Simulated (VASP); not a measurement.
# SrHI: equation of state with PBEsol

SrHI:

```
I Sr H
1.0
     4.37100    0.00000    0.00000
     0.00000    4.37100    0.00000
     0.00000    0.00000    8.45000
I Sr H
2 2 2
Direct
  0.50000 0.00000 0.30000
  0.00000 0.50000 0.70000
  0.50000 0.00000 0.80000
  0.00000 0.50000 0.20000
  0.50000 0.50000 0.00000
  0.00000 0.00000 0.00000
```

| Quantity | Value |
| --- | --- |
| Program | VASP 6.6.1 |
| Task | equation of state |
| Functional | PBEsol |
| Potentials or basis | VASP PAW PBE potentials, release 64 (I, Sr_sv, H) |
| Cutoff | 520 eV |
| k mesh | 6 × 6 × 3 |
| Occupations | fermi-dirac, width 0.05 eV |
| Spin | no spin polarisation |
| Ladder | free |
| Further INCAR settings | ALGO = Normal; EDIFF = 1e-07; NBANDS = 27 |

```yaml
Equilibrium_volume: 26.53 Å³/atom
Bulk_modulus_at_fixed_shape_and_positions: 32 GPa
Pressure_derivative_of_the_bulk_modulus: 4.4
```

Energy against volume, from the lowest point:
```tsv
volume (Å³/atom)	energy (meV/atom)
25.293	6.10
25.831	1.81
26.369	0.00
26.907	0.41
27.445	2.82
27.983	7.01
28.522	12.81
```


Caveat: the cell was scaled at fixed shape and fractional positions, which overstates the stiffness of a crystal with free parameters, most of all of layers and chains; the PAW data sets were made with another functional, which shifts forces and pressure a little. Spin-orbit coupling is left out, which matters for the levels of I.

Time and hardware: the PBEsol equation of state behind this (6 atoms in its input) took 7.7 min of wall time on 2 MPI ranks of Intel Xeon Platinum 8259CL (Skylake/Cascade Lake). Command: `mpirun -np 2 vasp_std > vasp.out`. The host was shared with other jobs, which can slow a run.
